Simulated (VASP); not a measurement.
# CuSe2 (Pnnm) in VASP: notebook

Runs on CuSe2. Level: PBEsol. Tasks: single point.

All numbers are computed with VASP 6.6.1; they aren't measurements. Logs are shortened: lines on timing, memory, paths and dates and some standing lists are left out, and cuts for length are marked.

## 1. The cell of the first run

The structure is orthorhombic, space group Pnnm (No. 58). Conventional cell: a = 5.012 Å, b = 6.148 Å, c = 3.771 Å, α = 90.00°, β = 90.00°, γ = 90.00°. Cu (site symmetry 2/m) has 6 Se at 2.55 Å within 3.4 Å. Within 3.1 Å of Se (site symmetry m) lie 1 Se at 2.37 Å and 3 Cu at 2.55 Å.

## 2. Single point, PBEsol (19.37 Å³/atom)

File INCAR:

```
SYSTEM = CuSe2
PREC = Accurate
ENCUT = 520
EDIFF = 1E-6
ISMEAR = 0
SIGMA = 0.1
LREAL = .False.
LASPH = .True.
NELM = 80
ALGO = Normal
ISIF = 2
LWAVE = .False.
LCHARG = .True.
GGA = PS
LELF = .True.
LVHAR = .True.
NBANDS = 32
```

File KPOINTS:

```
regular mesh
0
Gamma
  8 6 10
  0 0 0
```

File POSCAR:

```
CuSe2
1.0
    5.0122440632      0.0000000000      0.0000000000
    0.0000000000      6.1480116000      0.0000000000
    0.0000000000      0.0000000000      3.7713435074
Cu Se
2 4
Direct
    0.0000000000      0.0000000000      0.0000000000
    0.5000000000      0.5000000000      0.5000000000
    0.8110941791      0.6157168801      0.0000000000
    0.1889058209      0.3842831199      0.0000000000
    0.3110941791      0.8842831199      0.5000000000
    0.6889058209      0.1157168801      0.5000000000
```

Potentials or basis: VASP PAW PBE potentials, release 64 (Cu, Se).

Started as:

```
$ cat potpaw_PBE.64/Cu/POTCAR potpaw_PBE.64/Se/POTCAR > POTCAR
$ mpirun -np 1 vasp_std > vasp.out
```

OUTCAR:

```text
SYSTEM = CuSe2
   PREC = Accurate
   ENCUT = 520
   EDIFF = 1E-6
   ISMEAR = 0
   LREAL = .False.
   LASPH = .True.
   NELM = 80
   ISIF = 2
   GGA = PS

 ion  position               nearest neighbor table
   1  0.000  0.000  0.000-   3 2.55   4 2.55   5 2.55   6 2.55   5 2.55   6 2.55
   2  0.500  0.500  0.500-   5 2.55   6 2.55   3 2.55   4 2.55   3 2.55   4 2.55
   3  0.811  0.616  0.000-   4 2.37   1 2.55   2 2.55   2 2.55
   4  0.189  0.384  0.000-   3 2.37   1 2.55   2 2.55   2 2.55
   5  0.311  0.884  0.500-   6 2.37   2 2.55   1 2.55   1 2.55
   6  0.689  0.116  0.500-   5 2.37   2 2.55   1 2.55   1 2.55

  LATTYP: Found a simple orthorhombic cell.
 ALAT       =     3.7713435074
 B/A-ratio  =     1.3290340838
 C/A-ratio  =     1.6301913596

  Lattice vectors:

 A1 = (   0.0000000000,   0.0000000000,   3.7713435074)
 A2 = (   5.0122440632,   0.0000000000,   0.0000000000)
 A3 = (   0.0000000000,   6.1480116000,   0.0000000000)

Analysis of symmetry for initial positions (statically):
=====================================================================
 Subroutine PRICEL returns:
 Original cell was already a primitive cell.

 Routine SETGRP: Setting up the symmetry group for a
 simple orthorhombic supercell.

 Subroutine GETGRP returns: Found  8 space group operations
 (whereof  4 operations were pure point group operations)
 out of a pool of  8 trial point group operations.

The static configuration has the point symmetry C_2h.
 The point group associated with its full space group is D_2h.

Analysis of symmetry for dynamics (positions and initial velocities):
=====================================================================
 Subroutine PRICEL returns:
 Original cell was already a primitive cell.

 Routine SETGRP: Setting up the symmetry group for a
 simple orthorhombic supercell.

 Subroutine GETGRP returns: Found  8 space group operations
 (whereof  4 operations were pure point group operations)
 out of a pool of  8 trial point group operations.

The dynamic configuration has the point symmetry C_2h.
 The point group associated with its full space group is D_2h.

 Subroutine INISYM returns: Found  8 space group operations
 (whereof  4 operations are pure point group operations),
 and found     1 'primitive' translations

----------------------------------------------------------------------------------------

                                     Primitive cell

  volume of cell :     116.2152

  direct lattice vectors                    reciprocal lattice vectors
     5.012244063  0.000000000  0.000000000     0.199511434  0.000000000  0.000000000
     0.000000000  6.148011600  0.000000000     0.000000000  0.162654215  0.000000000
     0.000000000  0.000000000  3.771343507     0.000000000  0.000000000  0.265157496

  length of vectors
     5.012244063  6.148011600  3.771343507     0.199511434  0.162654215  0.265157496

  position of ions in fractional coordinates (direct lattice)
     0.000000000  0.000000000  0.000000000
     0.500000000  0.500000000  0.500000000
     0.811094179  0.615716880  0.000000000
     0.188905821  0.384283120  0.000000000
     0.311094179  0.884283120  0.500000000
     0.688905821  0.115716880  0.500000000

  ion indices of the primitive-cell ions
   primitive index   ion index
                 1           1
                 2           2
                 3           3
                 4           4
                 5           5
                 6           6

----------------------------------------------------------------------------------------

 KPOINTS: regular mesh

Automatic generation of k-mesh.
 Grid dimensions read from file:
 generate k-points for:    8    6   10

 Generating k-lattice:

  Cartesian coordinates                     Fractional coordinates (reciprocal lattice)
     0.024938929  0.000000000  0.000000000     0.125000000  0.000000000  0.000000000
     0.000000000  0.027109036  0.000000000     0.000000000  0.166666667  0.000000000
     0.000000000  0.000000000  0.026515750     0.000000000  0.000000000  0.100000000

  Length of vectors
     0.024938929  0.027109036  0.026515750

  Shift w.r.t. Gamma in fractional coordinates (k-lattice)
     0.000000000  0.000000000  0.000000000

 Subroutine IBZKPT returns following result:
 ===========================================

 Found    120 irreducible k-points:

 Following reciprocal coordinates:
            Coordinates               Weight
  0.000000  0.000000  0.000000      1.000000
  0.125000  0.000000  0.000000      2.000000
  0.250000  0.000000  0.000000      2.000000
  0.375000  0.000000  0.000000      2.000000
  0.500000  0.000000  0.000000      1.000000
  0.000000  0.166667  0.000000      2.000000
[... 16 lines left out ...]
  0.250000  0.000000  0.100000      4.000000
  0.375000  0.000000  0.100000      4.000000
 [... further k-points ...]
   k-points           NKPTS =    120   k-points in BZ     NKDIM =    120   number of bands    NBANDS=     32
   number of dos      NEDOS =    301   number of ions     NIONS =      6
   total plane-waves  NPLWV =  53760
   dimension x,y,z NGX =    40 NGY =   48 NGZ =   28
   dimension x,y,z NGXF=    80 NGYF=   96 NGZF=   56
   ions per type =               2   4
   NGX,Y,Z   is equivalent  to a cutoff of  13.27, 12.98, 12.34 a.u.
   NGXF,Y,Z  is equivalent  to a cutoff of  26.53, 25.96, 24.69 a.u.
 SYSTEM =  CuSe2
   PREC   = accura    normal or accurate (medium, high low for compatibility)
   ISTART =      0    job   : 0-new  1-cont  2-samecut
   ICHARG =      2    charge: 1-file 2-atom 10-const
   ISPIN  =      1    spin polarized calculation?
   LNONCOLLINEAR =      F non collinear calculations
   LSORBIT =      F    spin-orbit coupling
   LASPH  =      T    aspherical Exc in radial PAW
   ENCUT  =  520.0 eV  38.22 Ry    6.18 a.u.   9.32 11.43  7.01*2*pi/ulx,y,z
   NELM   =     80;   NELMIN=  2; NELMDL= -5     # of ELM steps
   EDIFF  = 0.1E-05   stopping-criterion for ELM
   LREAL  =      F    real-space projection
   EDIFFG = 0.1E-04   stopping-criterion for IOM
   NSW    =      0    number of steps for IOM
   IBRION =     -1    ionic relax: 0-MD 1-quasi-New 2-CG
   NFREE  =      0    steps in history (QN), initial steepest desc. (CG)
   ISIF   =      2    stress and relaxation
   ISYM   =      2    0-nonsym 1-usesym 2-fastsym
   POTIM  = 0.5000    time-step for ionic-motion
   TEBEG  =    0.0;   TEEND  =   0.0 temperature during run
   PSTRESS=    0.0 pullay stress
   NELECT =      46.0000    total number of electrons
   NUPDOWN=      -1.0000    fix difference up-down
   EMIN   =  10.00;   EMAX   =-10.00  energy-range for DOS
   EFERMI =   0.00;   METHOD = LEGACY
   ISMEAR =     0;   SIGMA  =   0.10  broadening in eV -4-tet -1-fermi 0-gaus
   EFERMI_NEDOS =   21; number of points for ismear=-14 and -15
   IALGO  =     38    algorithm
   IMIX   =      4    mixing-type and parameters
     AMIX     =   0.40;   BMIX     =  1.00
     AMIX_MAG =   1.60;   BMIX_MAG =  1.00
  volume/ion in A,a.u.               =      19.37       130.71
  Fermi-wavevector in a.u.,A,eV,Ry     =   1.202005  2.271461 19.657931  1.444817
  Thomas-Fermi vector in A             =   2.337799
   LORBIT       =      0    0 simple, 1 ext, 2 COOP (PROOUT), +10 PAW based schemes
   GGA     = PS    functional components
   LHFCALC =     F    Hartree Fock is set to
   AEXX    =    0.0000 exact exchange contribution
   IVDW    =     0    specifies the selected vdW correction
   LEPSILON=     F    determine dielectric tensor
   LRPA    =     F    only Hartree local field effects (RPA)
 non-spin polarized calculation
 Gauss-broadening in eV      SIGMA  =   0.10
  energy-cutoff  :      520.00
  volume of cell :      116.22
 maximum number of plane-waves:      3156
 NGX is ok and might be reduce to    40
   NGX = 19   NGY = 23   NGZ = 15

 number of electron      45.9999998 magnetization

 Free energy of the ion-electron system (eV)
  ---------------------------------------------------
  ext. energy  EPLUGINS =         0.00000000
  ---------------------------------------------------
  free energy    TOTEN  =       -24.70786348 eV

  energy without entropy =      -24.69388600  energy(sigma->0) =      -24.70087474

 E-fermi :   4.9589     XC(G=0): -10.5227

 val. band max:        4.9495095889   @ k =   0.3750   0.3333   0.0000
 cond. band min:       4.9651065308   @ k =   0.5000   0.1667   0.1000
 fundamental gap:      0.0155969420
 Fermi energy:         4.9588561261

 k-point     1 :       0.0000    0.0000    0.0000
  band No.  band energies     occupation
      1     -10.7291      2.00000
      2      -9.4066      2.00000
      3      -7.2832      2.00000
      4      -6.9320      2.00000
      5      -1.5189      2.00000
      6      -0.3272      2.00000
[... 24 lines left out ...]
     31      11.2060      0.00000
     32      12.3121      0.00000

 k-point     2 :       0.1250    0.0000    0.0000
  band No.  band energies     occupation
      1     -10.6669      2.00000
      2      -9.4111      2.00000
      3      -7.3099      2.00000
      4      -7.0718      2.00000
      5      -1.2279      2.00000
      6      -0.8522      2.00000
[... 24 lines left out ...]
     31      11.4929      0.00000
     32      12.1871      0.00000
[... 733 lines left out ...]
     31      11.9296      0.00000
     32      12.0534      0.00000

 k-point    24 :       0.3750    0.0000    0.1000
  band No.  band energies     occupation
      1     -10.1686      2.00000
      2      -9.5913      2.00000
      3      -7.5340      2.00000
      4      -7.4728      2.00000
      5      -1.5604      2.00000
      6      -1.2453      2.00000
[... 24 lines left out ...]
     31      11.7263      0.00000
     32      11.8275      0.00000

 [... further k-points ...]

------------------------ aborting loop because EDIFF is reached ----------------------------------------

  FORCE on cell =-STRESS in cart. coord.  units (eV):
  Direction    XX          YY          ZZ          XY          YZ          ZX
  --------------------------------------------------------------------------------------
  -------------------------------------------------------------------------------------
  Total       -1.4084248     -1.3947082     -1.4815405      0.0000000      0.0000000      0.0000000
  in kB      -19.4169613    -19.2278600    -20.4249558      0.0000000      0.0000000      0.0000000
  external PRESSURE =     -19.6899257 kB  Pullay stress =       0.0000000 kB

 VOLUME and BASIS-vectors are now :
 -----------------------------------------------------------------------------
  energy-cutoff  :      520.00
  volume of cell :      116.22
      direct lattice vectors                 reciprocal lattice vectors
     5.012244063  0.000000000  0.000000000     0.199511434  0.000000000  0.000000000
     0.000000000  6.148011600  0.000000000     0.000000000  0.162654215  0.000000000
     0.000000000  0.000000000  3.771343507     0.000000000  0.000000000  0.265157496

 POSITION                                       TOTAL-FORCE (eV/Angst)
 -----------------------------------------------------------------------------------
      0.00000      0.00000      0.00000         0.000000      0.000000      0.000000
      2.50612      3.07401      1.88567         0.000000      0.000000      0.000000
      4.06540      3.78543      0.00000        -0.004801      0.007032      0.000000
      0.94684      2.36258      0.00000         0.004801     -0.007032      0.000000
      1.55928      5.43658      1.88567        -0.004801     -0.007032     -0.000000
      3.45296      0.71143      1.88567         0.004801      0.007032      0.000000
 -----------------------------------------------------------------------------------
    total drift:                               -0.000000      0.000000     -0.000000

  FREE ENERGIE OF THE ION-ELECTRON SYSTEM (eV)
  ---------------------------------------------------
  free  energy   TOTEN  =       -24.7078634773 eV

  energy  without entropy=      -24.6938859972  energy(sigma->0) =      -24.70087474
```

Wall time 4.6 min (1 thread of AMD EPYC 9R45 (Zen 5), shared host); peak memory 0.44 GiB.

What came out:

```yaml
Free_energy: -24.7079 eV
Pressure: -2.0 GPa
Largest_force: 0.009 eV/Å
Band_gap_on_the_k_mesh: zero (bands 23 and 24 overlap by 1.86 eV)
```

Forces in eV/Å, atoms in the order of the input:
```
Cu   0.000  0.000  0.000
Cu   0.000  0.000  0.000
Se  -0.005  0.007  0.000
Se   0.005 -0.007  0.000
Se  -0.005 -0.007  0.000
Se   0.005  0.007  0.000
```

Stress tensor (GPa, compression positive):
```
-1.94  0.00  0.00
 0.00 -1.92  0.00
 0.00  0.00 -2.04
```

Caveat: the PAW data sets were made with another functional, which shifts forces and pressure a little.

(Continued in part 2 of 2.)
